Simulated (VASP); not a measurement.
ScZn, 2 atoms in the cell. The structure is cubic, space group Pm-3m (No. 221). The conventional cell has a = 3.350 Å, b = 3.350 Å, c = 3.350 Å, α = 90.00°, β = 90.00°, γ = 90.00°. Zn (site symmetry m-3m) has 8 Sc at 2.90 Å as nearest neighbours. Around Sc (site symmetry m-3m) lie 8 Zn at 2.90 Å. 

```yaml
Program: VASP 6.6.1
Task: single point
Functional: r2SCAN
Potentials_or_basis: VASP PAW PBE potentials, release 64 (Zn, Sc_sv)
Cutoff: 900 eV
k_mesh: 12 × 12 × 12
Occupations: fermi-dirac, width 0.05 eV
Spin: no spin polarisation
Further_INCAR_settings: ADDGRID = False; ALGO = Normal; EDIFF = 1e-08; NBANDS = 18
```

Potentials or basis: VASP PAW PBE potentials, release 64 (Zn, Sc_sv).

Command:

```bash
$ cat potpaw_PBE.64/Zn/POTCAR potpaw_PBE.64/Sc_sv/POTCAR > POTCAR
$ mpirun -np 1 vasp_std > vasp.out
```

Hardware: 1 thread of Intel(R) Xeon(R) Platinum 8488C (Sapphire Rapids), on a shared host.

Question: Estimate the wall time of this run.

Answer: Wall time 6.7 min on 1 thread of Intel(R) Xeon(R) Platinum 8488C (Sapphire Rapids), on a shared host, peak memory 0.3 GiB. Counts: scf iterations 23, k points 84.
